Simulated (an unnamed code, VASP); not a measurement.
## Cross-check of TiPt between VASP and the unnamed code

Aim: how closely do two programs agree when they are given the same cell, functional and k mesh? The two relaxations start from unlike cells of this crystal (the structure described is the unnamed code's start), so only their ends are compared.

Calculated with the unnamed code; plane waves, with VASP 6.6.1 beside it; PBEsol.

### Step 1. Starting point

The structure is orthorhombic, space group Pmma (No. 51). The conventional cell has a = 4.440 Å, b = 3.140 Å, c = 4.440 Å, α = 90.00°, β = 90.00°, γ = 90.00°. Ti has 8 Pt at 2.69 to 2.75 Å and 2 Ti at 2.89 Å nearest. Pt has 8 Ti at 2.69 to 2.75 Å and 2 Pt at 2.85 Å nearest. Farther neighbours are not listed.

### Step 2. VASP: relaxation of cell and atoms, PBEsol

The relaxed volume is the usual yardstick between codes: in a stiff, nearly cubic crystal its relative difference is about their pressure difference at one cell divided by the bulk modulus.

Lines of VASP's logs that name or quote its potential files are left out.

The input, INCAR:

```
SYSTEM = TiPt
PREC = Accurate
ENCUT = 500
EDIFF = 1E-07
NELM = 120
ISMEAR = 1
SIGMA = 0.2
LREAL = .FALSE.
ALGO = Normal
GGA = PS
NBANDS = 28
LASPH = .TRUE.
LORBIT = 11
LWAVE = .FALSE.
LCHARG = .FALSE.
ISIF = 3
IBRION = 2
NSW = 80
EDIFFG = -0.005
GGA_COMPAT = .FALSE.
NELMIN = 4
KPAR = 2
```

The input, POSCAR:

```
TiPt
1.0
   -2.7381207520      0.0000000000      0.0000000000
    0.0000000000     -3.4090856182     -3.4090856182
    0.0000000000     -3.2341423821      3.2341423821
Ti Pt
2 2
Direct
    0.5000000000      0.9462435826      0.5000000000
    0.5000000000      0.5537564174      0.0000000000
    0.0000000000      0.4370175906      0.4999998408
    0.0000000000      0.0629822502      0.0000000000
```

The input, KPOINTS:

```
Automatic mesh
0
Gamma
14 10 10
0 0 0
```

The projector-augmented-wave data sets are Ti_sv and Pt (PBE family, release 64).

Run with:

```bash
$ mpirun -np 2 vasp_std
```

Numbers of over 12 decimals in the logs are rounded to 6 here.

The program printed:

```text
[banner, memory and clock lines left out]
running    2 mpi-ranks, on    1 nodes
 distrk:  each k-point on    1 cores,    2 groups
 distr:  one band on    1 cores,    1 groups

 POSCAR found type information on POSCAR TiPt
 POSCAR found :  2 types and       4 ions
|                                                                             |
|               ----> ADVICE to this user running VASP <----                  |
|                                                                             |
|     You enforced a specific xc type in the INCAR file but a different       |
|     [... a line on the potential file left out ...]
|     I HOPE YOU KNOW WHAT YOU ARE DOING!                                     |
|                                                                             |

 LDA part: xc-table for (Slater+PW92), standard interpolation
 POSCAR, INCAR and KPOINTS ok, starting setup
 FFT: planning ... GRIDC
 FFT: planning ... GRID_SOFT
 FFT: planning ... GRID
 WAVECAR not read
 entering main loop
       N       E                     dE             d eps       ncg     rms          rms(c)
DAV:   1     0.495735878356E+03    0.49574E+03   -0.21506E+04 16128   0.179E+03
DAV:   2     0.208852970645E+02   -0.47485E+03   -0.46021E+03 16560   0.508E+02
DAV:   3    -0.349263151582E+02   -0.55812E+02   -0.54056E+02 28032   0.146E+02
DAV:   4    -0.382671884131E+02   -0.33409E+01   -0.33149E+01 21268   0.343E+01
DAV:   5    -0.384426406407E+02   -0.17545E+00   -0.17533E+00 23904   0.663E+00    0.195E+01
DAV:   6    -0.349062089457E+02    0.35364E+01   -0.15522E+01 20712   0.336E+01    0.719E+00
DAV:   7    -0.347926657335E+02    0.11354E+00   -0.68842E+00 20736   0.170E+01    0.502E+00
DAV:   8    -0.344033268310E+02    0.38934E+00   -0.18793E+00 20980   0.100E+01    0.160E+00
DAV:   9    -0.344041610265E+02   -0.83420E-03   -0.14450E-01 22168   0.295E+00    0.572E-01
DAV:  10    -0.344017974693E+02    0.23636E-02   -0.24556E-02 22460   0.104E+00    0.134E-01
DAV:  11    -0.344019469471E+02   -0.14948E-03   -0.11554E-03 22104   0.269E-01    0.454E-02
DAV:  12    -0.344018772236E+02    0.69723E-04   -0.16970E-04 23344   0.858E-02    0.234E-02
DAV:  13    -0.344018731950E+02    0.40286E-05   -0.26992E-05 18752   0.431E-02    0.132E-02
DAV:  14    -0.344018722776E+02    0.91743E-06   -0.34700E-06 18036   0.154E-02    0.399E-03
DAV:  15    -0.344018724724E+02   -0.19477E-06   -0.30468E-07 17856   0.425E-03    0.122E-03
DAV:  16    -0.344018724363E+02    0.36089E-07   -0.81384E-08 10720   0.188E-03
   1 F= -.34401872E+02 E0= -.34402126E+02  d E =-.344019E+02
 curvature:   0.00 expect dE= 0.000E+00 dE for cont linesearch  0.000E+00
 trial: gam= 0.00000 g(F)=  0.993E-06 g(S)=  0.214E-04 ort = 0.000E+00 (trialstep = 0.100E+01)
 search vector abs. value=  0.224E-04
 bond charge predicted
       N       E                     dE             d eps       ncg     rms          rms(c)
DAV:   1    -0.344019909093E+02   -0.11844E-03   -0.49189E-03 16848   0.661E-01    0.717E-02
DAV:   2    -0.344019021503E+02    0.88759E-04   -0.33611E-04 18816   0.152E-01    0.333E-02
DAV:   3    -0.344018826010E+02    0.19549E-04   -0.99836E-05 25352   0.742E-02    0.147E-02
DAV:   4    -0.344018797596E+02    0.28414E-05   -0.25479E-05 22200   0.367E-02    0.760E-03
DAV:   5    -0.344018792375E+02    0.52205E-06   -0.30043E-06 18692   0.120E-02    0.269E-03
DAV:   6    -0.344018791619E+02    0.75652E-07   -0.10556E-06 24780   0.525E-03    0.210E-03
DAV:   7    -0.344018790898E+02    0.72086E-07   -0.60974E-08 10544   0.204E-03
   2 F= -.34401879E+02 E0= -.34402135E+02  d E =-.665351E-05
 trial-energy change:   -0.000007  1 .order   -0.000007   -0.000022    0.000009
 step:   0.7216(harm=  0.7216)  dis= 0.00008  next Energy=   -34.401881 (dE=-0.807E-05)
 reached required accuracy - stopping structural energy minimisation
```

From OUTCAR (step 2):

```text
ion  position               nearest neighbor table
   1  0.500  0.946  0.500-   4 2.72   4 2.72   4 2.72   4 2.72   3 2.73   3 2.73   3 2.81   3 2.81

  LATTYP: Found a simple orthorhombic cell.
 ALAT       =     2.7381207520
 B/A-ratio  =     1.6704040595
 C/A-ratio  =     1.7607605921

 Subroutine GETGRP returns: Found  8 space group operations
 (whereof  4 operations were pure point group operations)

The static configuration has the point symmetry C_2v.
 The point group associated with its full space group is D_2h.

 Found    288 irreducible k-points:

   k-points           NKPTS =    288   k-points in BZ     NKDIM =    288   number of bands    NBANDS=     28

   dimension x,y,z NGX =    20 NGY =   36 NGZ =   36
   dimension x,y,z NGXF=    40 NGYF=   72 NGZF=   72

   ENCUT  =  500.0 eV  36.75 Ry    6.06 a.u.   4.99  8.79  8.34*2*pi/ulx,y,z

   NELECT =      44.0000    total number of electrons

 k-points in reciprocal lattice and weights: Automatic mesh
   0.00000000  0.00000000  0.00000000       0.001
   0.07142857  0.00000000  0.00000000       0.001
   0.14285714  0.00000000  0.00000000       0.001
   0.21428571  0.00000000  0.00000000       0.001
   0.28571429  0.00000000  0.00000000       0.001
   0.35714286  0.00000000  0.00000000       0.001
   0.42857143  0.00000000  0.00000000       0.001
   0.50000000  0.00000000  0.00000000       0.001
   0.00000000  0.10000000  0.00000000       0.001
[...]
0.42857143  0.50000000  0.50000000       0.001
   0.50000000  0.50000000  0.50000000       0.001

 average (electrostatic) potential at core
       1 -70.1583       2 -70.1583       3 -63.6420       4 -63.6420

 E-fermi :  10.6990

 k-point     1 :       0.0000    0.0000    0.0000
  band No.  band energies     occupation
    ...
     20       8.6359      2.00000
     21       9.6593      2.00000
     22      10.4578      2.07080
     23      10.5131      2.03233
     24      10.6836      1.12957
     25      11.4337     -0.00000
     26      12.6172     -0.00000
     27      13.5075     -0.00000
     28      13.5147     -0.00000

 k-point     2 :       0.0714    0.0000    0.0000
  band No.  band energies     occupation
    ...
     19       8.5333      2.00000
     20       8.5846      2.00000
     21       9.7124      2.00000
     22      10.3840      2.04846
     23      10.5688      1.88320
     24      10.8034      0.23614
     25      11.4053     -0.00001
     26      12.6274     -0.00000
     27      13.3521     -0.00000
     28      13.4576     -0.00000

 k-point     3 :       0.1429    0.0000    0.0000
  band No.  band energies     occupation
    ...
     18       8.1172      2.00000
     19       8.4041      2.00000
     20       8.7377      2.00000
     21       9.7563      2.00000
     22      10.0806      2.00011
     23      10.8824     -0.02856
     24      11.1516     -0.00625
     25      11.3269     -0.00008
     26      12.6063     -0.00000
     27      12.8243     -0.00000
    ...

  Total       -0.0053299     -0.0193981     -0.0193981      0.0000000      0.0002606     -0.0000000
  in kB       -0.1413917     -0.5145918     -0.5145918      0.0000000      0.0069127     -0.0000000
  external PRESSURE =      -0.3901918 kB  Pullay stress =       0.0000000 kB

  energy-cutoff  :      500.00
  volume of cell :       60.40
      direct lattice vectors                 reciprocal lattice vectors
    -2.737544672  0.000000000 -0.000000000    -0.365290843 -0.000000000  0.000000000
     0.000000000 -3.410653839 -3.410653839     0.000000000 -0.146599457 -0.146599457
     0.000000000 -3.234282131  3.234282131    -0.000000000 -0.154593811  0.154593811

 POSITION                                       TOTAL-FORCE (eV/Angst)
 -----------------------------------------------------------------------------------
     -1.36877     -4.84444     -1.61016         0.000000     -0.000366     -0.000366
     -1.36877     -1.88868     -1.88868        -0.000000      0.000366      0.000366
      0.00000     -3.10777      0.12652        -0.000000      0.000185      0.000185
      0.00000     -0.21470     -0.21470         0.000000     -0.000185     -0.000185
 -----------------------------------------------------------------------------------
    total drift:                               -0.000000     -0.000186     -0.000013

  FREE ENERGIE OF THE ION-ELECTRON SYSTEM (eV)
  ---------------------------------------------------
  free  energy   TOTEN  =       -34.4018790898 eV

  energy  without entropy=      -34.4026467071  energy(sigma->0) =      -34.40213496

 reached required accuracy - stopping structural energy minimisation

 total charge
# of ion       s       p       d       tot
------------------------------------------
    1        2.222   6.164   1.884  10.269
    2        2.222   6.164   1.884  10.269
    3        0.780   0.714   7.998   9.492
    4        0.780   0.714   7.998   9.492
--------------------------------------------------
tot          6.003  13.755  19.765  39.522

[... 3 further parts left out ...]
```

CONTCAR:

```
TiPt
   1.00000000000000
    -2.7375446721977523    0.0000000000000000   -0.0000000000000000
     0.0000000000000000   -3.4106538387798331   -3.4106538387798331
     0.0000000000000000   -3.2342821306332588    3.2342821306332588
  Ti              Pt
     2     2
Direct
     0.5000000000000000    0.9462402440068113    0.5000000000000000
     0.5000000000000000    0.5537597559931887    0.0000000000000000
     0.0000000000000000    0.4370495188817877    0.4999998408000010
     0.0000000000000000    0.0629503219182134    0.0000000000000000
```

The run keeps the 8 symmetry operations of its start, so it cannot find a distortion of lower symmetry.

(Part 1 of 2 ends here.)

[Lines on the potential files, build, host, timing and source positions are cut from VASP's logs without a mark.]

[Logs are printed without paths, hosts, clocks, repeated set-up lines and the standing remarks that a program may print on its own settings, such as how far it seeks lower states.]

[Hosts, paths, dates, database ids (printed as entryN), source tags and the programs' standing remarks are cut or masked in the printed files.]

[VASP runs that did not converge can be left out without a line of their own.]
